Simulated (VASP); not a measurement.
# InAs: what each functional gives, and what it costs, part 3 of 3

Aim: the band gap of InAs at many levels of theory on one cell, with the cost of each. LASPH is on for some levels and off for others; the table marks which. The start is a cell from a database of measured crystal structures.

VASP 6.6.1, plane waves and PAW; the level of theory is named at each step.

So far, least gap on mesh and path (eV): step 5 (bands, level r2SCAN, k 4×4×4) 0.207; step 7 (bands, level LAK, k 4×4×4) 0.691; step 9 (bands, level HSE06, k 4×4×4) 0.566; step 10 (bands, level HSEsol, k 4×4×4) 0.451; step 13 (bands, level HSE06 + SOC) 0.444.

## (14) Bands with TB-mBJ + SOC

This step: TB-mBJ, spin-orbit coupling; plane waves and PAW (In_d, As) (VASP 6.6.1).

Input file INCAR:

```
SYSTEM = InAs
PREC = Accurate
ENCUT = 400
EDIFF = 1E-06
NELM = 150
ISMEAR = 0
SIGMA = 0.02
LREAL = .FALSE.
ALGO = Normal
METAGGA = MBJ
LASPH = .TRUE.
LNONCOLLINEAR = .TRUE.
MAGMOM = 0 0 0 0 0 0
NBANDS = 30
GGA_COMPAT = .FALSE.
LSORBIT = .TRUE.
LORBIT = 11
LWAVE = .FALSE.
LCHARG = .FALSE.
KPAR = 4
```

Input file POSCAR:

```
InAs
1.0
    0.0000000000      3.0290000000      3.0290000000
    3.0290000000      0.0000000000      3.0290000000
    3.0290000000      3.0290000000      0.0000000000
In As
1 1
Direct
    0.0000000000      0.0000000000      0.0000000000
    0.2500000000      0.2500000000      0.2500000000
```

Input file KPOINTS:

```
Automatic mesh
0
Gamma
6 6 6
0 0 0
```

Input file KPOINTS_OPT:

```
Line mode
16
Line-mode
Reciprocal
  0.00000000   0.00000000   0.00000000 GAMMA
  0.50000000   0.00000000   0.50000000 X

  0.50000000   0.00000000   0.50000000 X
  0.50000000   0.25000000   0.75000000 W

  0.50000000   0.25000000   0.75000000 W
  0.37500000   0.37500000   0.75000000 K

  0.37500000   0.37500000   0.75000000 K
  0.00000000   0.00000000   0.00000000 GAMMA

  0.00000000   0.00000000   0.00000000 GAMMA
  0.50000000   0.50000000   0.50000000 L

  0.50000000   0.50000000   0.50000000 L
  0.62500000   0.25000000   0.62500000 U

  0.62500000   0.25000000   0.62500000 U
  0.50000000   0.25000000   0.75000000 W

  0.50000000   0.25000000   0.75000000 W
  0.50000000   0.50000000   0.50000000 L

  0.50000000   0.50000000   0.50000000 L
  0.37500000   0.37500000   0.75000000 K

  0.62500000   0.25000000   0.62500000 U
  0.50000000   0.00000000   0.50000000 X
```

The projector-augmented-wave data sets are In_d and As (PBE family, release 64).

Run with:

```
> mpirun -np 4 vasp_ncl
```

Wall time 3.6 min (4 MPI ranks of AMD EPYC 7R43, shared host); peak memory 1.1 GiB.

The electronic bands at the labelled points (eV, zero at the valence-band top; v1 is the highest filled band, c1 the lowest empty one):

| point | v4 | v3 | v2 | v1 | c1 | c2 | c3 | c4 |
| --- | --- | --- | --- | --- | --- | --- | --- | --- |
| Γ | 0.00 | 0.00 | 0.00 | 0.00 | 0.59 | 0.59 | 3.96 | 3.96 |
| 0.47 of the way | -1.35 | -1.35 | -1.26 | -1.26 | 2.81 | 2.81 | 3.22 | 3.22 |
| X | -2.27 | -2.27 | -2.26 | -2.26 | 2.09 | 2.09 | 2.50 | 2.50 |
| 0.47 of the way | -2.56 | -2.53 | -2.50 | -2.44 | 2.81 | 2.88 | 3.17 | 3.23 |
| W | -2.88 | -2.78 | -2.78 | -2.66 | 4.43 | 4.58 | 4.62 | 4.64 |
| 0.47 of the way | -3.02 | -3.01 | -2.32 | -2.30 | 3.42 | 3.42 | 4.62 | 4.68 |
| K | -3.11 | -3.11 | -1.91 | -1.91 | 2.59 | 2.60 | 4.59 | 4.64 |
| 0.47 of the way | -2.10 | -2.10 | -0.72 | -0.71 | 2.87 | 2.92 | 4.92 | 5.09 |
| Γ | 0.00 | 0.00 | 0.00 | 0.00 | 0.59 | 0.59 | 3.96 | 3.96 |
| 0.47 of the way | -0.69 | -0.69 | -0.47 | -0.46 | 1.83 | 1.83 | 4.75 | 4.75 |
| L | -1.13 | -1.13 | -0.90 | -0.90 | 1.55 | 1.55 | 4.88 | 4.88 |
| 0.47 of the way | -2.31 | -2.30 | -1.35 | -1.34 | 2.71 | 2.72 | 4.68 | 4.71 |
| U | -3.11 | -3.11 | -1.91 | -1.91 | 2.59 | 2.60 | 4.59 | 4.64 |
| 0.47 of the way | -3.04 | -3.04 | -2.25 | -2.22 | 3.24 | 3.25 | 4.61 | 4.67 |
| W | -2.88 | -2.78 | -2.78 | -2.66 | 4.43 | 4.58 | 4.62 | 4.64 |
| 0.47 of the way | -2.69 | -2.68 | -1.70 | -1.67 | 3.32 | 3.34 | 4.42 | 4.49 |
| L | -1.13 | -1.13 | -0.90 | -0.90 | 1.55 | 1.55 | 4.88 | 4.88 |
| 0.47 of the way | -2.31 | -2.30 | -1.35 | -1.34 | 2.71 | 2.72 | 4.68 | 4.71 |
| K | -3.11 | -3.11 | -1.91 | -1.91 | 2.59 | 2.60 | 4.59 | 4.64 |
| jump to U | -3.11 | -3.11 | -1.91 | -1.91 | 2.59 | 2.60 | 4.59 | 4.64 |
| 0.47 of the way | -2.67 | -2.66 | -2.16 | -2.16 | 2.33 | 2.35 | 3.17 | 3.18 |
| X | -2.27 | -2.27 | -2.26 | -2.26 | 2.09 | 2.09 | 2.50 | 2.50 |

Of the projections kept (In, As), the largest for each band there, as a share of the weight inside these atoms' spheres; weight between the spheres isn't counted:

| point | v4 | v3 | v2 | v1 | c1 | c2 | c3 | c4 |
| --- | --- | --- | --- | --- | --- | --- | --- | --- |
| Γ | As 0.77 | As 0.77 | As 0.77 | As 0.77 | In 0.53 | In 0.53 | In 0.83 | In 0.83 |
| X | As 0.64 | As 0.64 | As 0.61 | As 0.61 | In 0.69 | In 0.69 | In 0.62 | In 0.62 |
| W | As 0.63 | As 0.62 | As 0.57 | As 0.59 | As 0.57 | As 0.57 | As 0.68 | As 0.66 |
| K | As 0.58 | As 0.61 | As 0.64 | As 0.64 | In 0.64 | In 0.65 | As 0.57 | As 0.56 |
| Γ | As 0.77 | As 0.77 | As 0.77 | As 0.77 | In 0.53 | In 0.53 | In 0.83 | In 0.83 |
| L | As 0.68 | As 0.68 | As 0.69 | As 0.69 | In 0.63 | In 0.63 | In 0.72 | In 0.72 |

The gap is 0.59 eV, direct at Γ. Against TB-mBJ that is -0.14 eV, on another mesh; this run took 3.5 times the core time.

## (15) The ladder as a table

This step: ladder of functionals on one cell; plane waves and PAW (VASP 6.6.1).

Derived from the runs above.

A gap of 0 means none; cost is the wall time of each run, as given at its step, times its ranks, without the set-up around it; LASPH differs between rows, which moves results and costs too. Results by level, by row:

| level | gap (eV) | least direct gap (eV) | pressure (GPa) | cost (core minutes) | LASPH |
| --- | --- | --- | --- | --- | --- |
| LDA | 0 | - | -0.12 | 1.47 | off |
| PBEsol | 0 | - | 1.47 | 1.53 | off |
| PBE | 0 | - | 4.16 | 1.53 | off |
| r2SCAN | 0.207 | 0.207 | 1.67 | 6.33 | on |
| TB-mBJ | 0.729 | 0.729 | - | 4.13 | on |
| LAK | 0.691 | 0.691 | 4.89 | 8.73 | on |
| HSE06 | 0.566 | 0.566 | - | 24.5 | on |
| HSEsol | 0.451 | 0.451 | - | 24.1 | on |
| PBE + SOC | 0 | - | 3.64 | 7.53 | on |
| HSE06 + SOC | 0.444 | 0.444 | - | 133 | on |
| TB-mBJ + SOC | 0.591 | 0.591 | - | 14.4 | on |

## (16) Results

```
gap, LDA          : none
gap, PBEsol       : none
gap, PBE          : none
gap, r2SCAN       : 0.207 eV
gap, TB-mBJ       : 0.729 eV
gap, LAK          : 0.691 eV
gap, HSE06        : 0.566 eV
gap, HSEsol       : 0.451 eV
gap, PBE + SOC    : none
gap, HSE06 + SOC  : 0.444 eV
gap, TB-mBJ + SOC : 0.591 eV
```

For InAs, without spin-orbit coupling, the functional decides between no gap (LDA) and 0.729 eV (TB-mBJ), while across these levels the cost spans a factor of 17. HSE06 gives 0.57 eV where PBE gives none, at about 16 times the core time, though on fewer points of the path. TB-mBJ lands +0.16 eV from HSE06 at 17 % of its cost. LDA, PBEsol, PBE and PBE + SOC give no gap that the sampling can tell; r2SCAN, TB-mBJ, LAK, HSE06, HSEsol, HSE06 + SOC and TB-mBJ + SOC do. All levels use one geometry, and one mesh but for spin-orbit runs, kept coarse to afford the hybrids, so no gap here is fully converged. Costs come from a shared host, and the hybrids use PRECFOCK = Fast. These are single-particle gaps of a static lattice, without excitons or temperature. LASPH is on for some levels and off for others, so differences between them are not the functional's alone. Where LASPH is switched on together with spin-orbit coupling, the shift holds both.

[Lines on the potential files, build, host, timing and source positions are cut from VASP's logs without a mark.]

[Logs are printed without paths, hosts, clocks, repeated set-up lines and the standing remarks that a program may print on its own settings, such as how far it seeks lower states.]

[Hosts, paths, dates, database ids (printed as entryN), source tags and the programs' standing remarks are cut or masked in the printed files.]

[A measured line is paired with the nearest computed mode of its activity, which favours agreement.]

[In band tables of VASP the shares of atoms and orbitals are scaled to a sum of 1 inside the atoms' spheres.]
